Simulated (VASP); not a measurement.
Crystal: TiBr2.

```
Ti Br
1.0
     3.62900    0.00000    0.00000
    -1.81450    3.14281    0.00000
     0.00000    0.00000    6.49200
Ti Br
1 2
Direct
  0.00000 0.00000 0.00000
  0.33333 0.66667 0.25000
  0.66667 0.33333 0.75000
```

| Property | Result |
| --- | --- |
| Program | VASP 6.6.1 |
| Task | relaxation of cell and atoms |
| Functional | PBE |
| Potentials or basis | VASP PAW PBE potentials, release 64 (Ti_sv, Br) |
| Cutoff | 600 eV |
| k mesh | 8 × 8 × 4 |
| Occupations | fermi-dirac, width 0.1 eV |
| Spin | no spin polarisation |

At the start: pressure -0.7 GPa; volume 24.68 Å³/atom.

Question: Where does the relaxation end?

Answer: Over 18 steps the energy falls by 19.7 meV/atom and the volume is 26.45 Å³/atom (+7.2 %); space group P-3m1 (No. 164, to 0.05 Å).

The path:
```tsv
step	energy change (eV)	largest force (eV/Å)	pressure (GPa)	volume (Å³)
1	0.0000	0.0963	-0.75	74.04
2	-0.0170	0.0066	0.20	72.81
3	-0.0225	0.1051	1.16	71.68
4	-0.0334	0.0085	0.69	72.14
5	-0.0365	0.2270	-0.15	72.96
6	-0.0381	0.1451	0.14	72.66
7	-0.0398	0.1364	0.14	72.90
8	-0.0445	0.1119	0.10	73.63
9	-0.0513	0.0657	0.07	75.08
10	-0.0572	0.0241	0.08	78.02
11	-0.0575	0.0466	0.12	78.79
12	-0.0544	0.1732	-0.91	80.92
13	-0.0583	0.0224	-0.23	79.47
14	-0.0579	0.0218	0.20	79.31
15	-0.0590	0.0203	-0.04	79.40
16	-0.0590	0.0209	-0.04	79.40
17	-0.0588	0.0334	0.21	79.16
18	-0.0590	0.0063	0.03	79.34
```

Final structure:
```xyz
3
Lattice="3.5209 0.0000 0.0000 -1.7604 3.0491 0.0000 0.0000 0.0000 7.3901" Properties=species:S:1:pos:R:3 pbc="T T T"
Ti    0.0000    0.0000    0.0000
Br    0.0000    2.0328    1.6798
Br    1.7604    1.0164    5.7104
```

Caveat: this functional lacks dispersion, which binds the layers, so the pressure and a relaxed spacing across them are unreliable.

Run time: the PBE cell relaxation behind this (3 atoms in its input) needed 11 min of wall time on one MPI rank of Intel Xeon Platinum 8488C (Sapphire Rapids). Command: `mpirun -np 1 vasp_std > vasp.out`. The host was shared with other jobs.
